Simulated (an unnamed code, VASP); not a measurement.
# IrO2: VASP beside the unnamed code, part 2 of 2

One calculation is typed for both programs; each brings its own data sets. How far apart do they land? The structure shown is the end of the unnamed-code relaxation below.

VASP 6.6.1 and the unnamed code.

So far: Set-up; the unnamed code: relaxation, PBEsol; VASP: single point, PBEsol.

### Step 3. VASP: single point, PBEsol (continued)

Level of this step: VASP Kohn-Sham DFT of a periodic cell, PBEsol, VASP PAW PBE potentials, recommended, no spin polarisation; plane waves and PAW (Ir, O) (VASP).

Numbers of over 12 decimals in the logs are rounded to 6 here.

From OUTCAR (step 3):

```text
 ion  position               nearest neighbor table
   1  0.000  0.000  0.000-   3 1.93   5 1.93   4 1.98   6 1.98   4 1.98   6 1.98
   2  0.500  0.500  0.500-   4 1.93   6 1.93   5 1.98   3 1.98   3 1.98   5 1.98
   3  0.311  0.311  0.000-   1 1.93   2 1.98   2 1.98
   4  0.189  0.811  0.500-   2 1.93   1 1.98   1 1.98
   5  0.689  0.689  0.000-   1 1.93   2 1.98   2 1.98
   6  0.811  0.189  0.500-   2 1.93   1 1.98   1 1.98

----------------------------------------------------------------------------------------

  volume of cell :      61.3364

  direct lattice vectors                    reciprocal lattice vectors
     4.382354200  0.000000000  0.000000000     0.228187854  0.000000000  0.000000000
     0.000000000  4.382354200  0.000000000     0.000000000  0.228187854  0.000000000
     0.000000000  0.000000000  3.193769474     0.000000000  0.000000000  0.313109637

 Following reciprocal coordinates:
            Coordinates               Weight
  0.000000  0.000000  0.000000      1.000000
  0.100000  0.000000  0.000000      4.000000
  0.200000  0.000000  0.000000      4.000000
  0.300000  0.000000  0.000000      4.000000
  0.400000  0.000000  0.000000      4.000000
  0.500000  0.000000  0.000000      2.000000
  0.100000  0.100000  0.000000      4.000000
  0.200000  0.100000  0.000000      8.000000
  0.300000  0.100000  0.000000      8.000000
  0.400000  0.100000  0.000000      8.000000
  0.500000  0.100000  0.000000      4.000000
  0.200000  0.200000  0.000000      4.000000
  0.300000  0.200000  0.000000      8.000000
  0.400000  0.200000  0.000000      8.000000
[...]
4     -12.6101      2.00000
      5      -3.1508      2.00000
      6      -3.1508      2.00000
      7      -1.8251      2.00000
      8      -1.8251      2.00000
      9       0.4032      2.00000
     10       0.4032      2.00000
     11       1.5683      2.00000
     12       1.5683      2.00000
     13       1.6092      2.00000
     14       1.6092      2.00000
     15       2.6800      2.00000
     16       2.6800      2.00000
     17       4.5735      2.00000
     18       4.5735      2.00000
     19       4.6885      2.00000
     20       4.6885      2.00000
     21       6.7226      0.82322
     22       6.7226      0.82322
     23       9.8603      0.00000
     24       9.8603      0.00000
     25      10.8540      0.00000
     26      10.8540      0.00000
     27      14.8166      0.00000
     28      14.8166      0.00000
     29      16.5779      0.00000
     30      16.5779      0.00000

 k-point    19 :       0.4000    0.4000    0.0000
  band No.  band energies     occupation
      1     -14.2450      2.00000
      2     -14.0859      2.00000
      3     -12.6254      2.00000
      4     -12.4888      2.00000
      5      -3.5257      2.00000
      6      -3.1508      2.00000
      7      -1.8926      2.00000
      8      -1.8346      2.00000
      9       0.3461      2.00000
     10       1.0015      2.00000
     11       1.2803      2.00000
     12       1.6007      2.00000
     13       2.0081      2.00000
     14       2.0122      2.00000
     15       2.3280      2.00000
     16       3.1671      2.00000
     17       4.1031      2.00000
     18       4.2149      2.00000
     19       4.5786      2.00000
     20       4.6843      2.00000
     21       6.6652      1.37560
     22       6.9372      0.01896
     23       9.3760      0.00000
     24       9.9677      0.00000
     25      10.8524      0.00000
     26      11.0651      0.00000
     27      14.7824      0.00000
     28      15.4449      0.00000
     29      16.0564      0.00000
     30      16.7587      0.00000

 k-point    20 :       0.5000    0.4000    0.0000
  band No.  band energies     occupation
      1     -14.1772      2.00000
      2     -14.1772      2.00000
      3     -12.5343      2.00000
      4     -12.5343      2.00000
      5      -3.4285      2.00000
      6      -3.4285      2.00000
      7      -1.8826      2.00000
      8      -1.8826      2.00000
      9       0.7751      2.00000
     10       0.7751      2.00000
     11       1.5847      2.00000
     12       1.5847      2.00000
     13       1.8830      2.00000
     14       1.8830      2.00000
     15       2.8393      2.00000
     16       2.8393      2.00000
     17       4.2487      2.00000
     18       4.2487      2.00000
     19       4.3906      2.00000
     20       4.3906      2.00000
     21       6.8348      0.13820
     22       6.8348      0.13820
     23       9.5909      0.00000
     24       9.5909      0.00000
     25      11.0066      0.00000
     26      11.0066      0.00000
     27      15.1994      0.00000
     28      15.1994      0.00000
     29      16.3823      0.00000
     30      16.3823      0.00000

 k-point    21 :       0.5000    0.5000    0.0000
  band No.  band energies     occupation
      1     -14.1905      2.00000
      2     -14.1905      2.00000
      3     -12.5058      2.00000
      4     -12.5058      2.00000
      5      -3.5259      2.00000
      6      -3.5259      2.00000
      7      -1.9036      2.00000
      8      -1.9036      2.00000
      9       1.1486      2.00000
     10       1.1486      2.00000
     11       1.2529      2.00000
     12       1.2529      2.00000
     13       2.0043      2.00000
     14       2.0043      2.00000
     15       3.0805      2.00000
     16       3.0805      2.00000
     17       4.1086      2.00000
     18       4.1086      2.00000
     19       4.1990      2.00000
     20       4.1990      2.00000
     21       6.8732      0.06657
     22       6.8732      0.06657
     23       9.4919      0.00000
     24       9.4919      0.00000
     25      11.0633      0.00000
     26      11.0633      0.00000
     27      15.3840      0.00000
     28      15.3840      0.00000
     29      16.2579      0.00000
     30      16.2579      0.00000

 [... further k-points ...]

------------------------ aborting loop because EDIFF is reached ----------------------------------------

  FORCE on cell =-STRESS in cart. coord.  units (eV):
  Direction    XX          YY          ZZ          XY          YZ          ZX
  --------------------------------------------------------------------------------------
  augment   105.11596   105.11596   102.32790     0.00000    -0.00000    -0.00000
  -------------------------------------------------------------------------------------
  Total        5.1118173      5.1118173      1.5617036     -0.0000000      0.0000000      0.0000000
  in kB      133.5264756    133.5264756     40.7934730     -0.0000000      0.0000000      0.0000000
  external PRESSURE =     102.6154747 kB  Pullay stress =       0.0000000 kB

 VOLUME and BASIS-vectors are now :
 -----------------------------------------------------------------------------
  energy-cutoff  :      520.00
  volume of cell :       61.34
      direct lattice vectors                 reciprocal lattice vectors
     4.382354200  0.000000000  0.000000000     0.228187854  0.000000000  0.000000000
     0.000000000  4.382354200  0.000000000     0.000000000  0.228187854  0.000000000
     0.000000000  0.000000000  3.193769474     0.000000000  0.000000000  0.313109637

 POSITION                                       TOTAL-FORCE (eV/Angst)
 -----------------------------------------------------------------------------------
      0.00000      0.00000      0.00000        -0.000000      0.000000      0.000000
      2.19118      2.19118      1.59688        -0.000000      0.000000      0.000000
      1.36348      1.36348      0.00000         0.013844      0.013844      0.000000
      0.82770      3.55465      1.59688        -0.013844      0.013844      0.000000
      3.01888      3.01888      0.00000        -0.013844     -0.013844     -0.000000
      3.55465      0.82770      1.59688         0.013844     -0.013844     -0.000000
 -----------------------------------------------------------------------------------
    total drift:                                0.000000     -0.000000     -0.000000

  FREE ENERGIE OF THE ION-ELECTRON SYSTEM (eV)
  ---------------------------------------------------
  free  energy   TOTEN  =       -45.4538135371 eV

  energy  without entropy=      -45.4311096969  energy(sigma->0) =      -45.44246162

[... 3 further parts left out ...]
```

This run has no spin polarisation, so a moment on Ir, if there is one, isn't seen.

### Step 4. Side by side

Known differences besides the potentials themselves: the data sets hold 58 valence electrons in the unnamed code (on its PAW soft_1 files) and 42 in VASP; the cutoff is 600 eV in the unnamed code and 520 eV in VASP; the unnamed code makes its cores anew for this functional, VASP keeps those of its PBE data sets; the unnamed code's pressure holds a Pulay correction, VASP's none. Total energies have different zeros and are not compared.

Compared:

```csv
quantity,unnamed code,VASP,difference
pressure (GPa),6.95,10.26,-3.32
```

The largest component of a force difference here is 14 meV/Å.

### Step 5. Summary of results

```
difference in pressure (single point, PBEsol)  : -3.3 GPa
r.m.s. force difference (single point, PBEsol) : 9.2 meV/Å
```

What this shows: The difference in pressure is -3.3 GPa (single point, PBEsol), beyond the 1 GPa picked in this series as the mark of a large difference. The data sets hold unlike numbers of valence electrons (58 in the unnamed code and 42 in VASP), so part of the differences may come from the potentials. What causes the difference of the single point, PBEsol pair stays open here. Such differences can come from data sets, numerical settings and the points named under the comparisons, not from the functional's error against experiment.

Wall times of the underlying runs (PBEsol, IrO2, 6 atoms, k-mesh 10×10×14), on shared hosts:

| program | run | cutoff | hardware | wall time |
| --- | --- | --- | --- | --- |
| VASP | SCF | 520 eV | 1 MPI rank of an x86-64 processor (model not recorded) | not given |
| unnamed code | cell relaxation | 600 eV | 4 threads of Arm Neoverse N1 | 81 s |

[Lines on the potential files, build, host, timing and source positions are cut from VASP's logs without a mark.]

[Logs are printed without paths, hosts, clocks, repeated set-up lines and the standing remarks that a program may print on its own settings, such as how far it seeks lower states.]

[Hosts, paths, dates, database ids (printed as entryN), source tags and the programs' standing remarks are cut or masked in the printed files.]

[VASP runs that did not converge can be left out without a line of their own.]
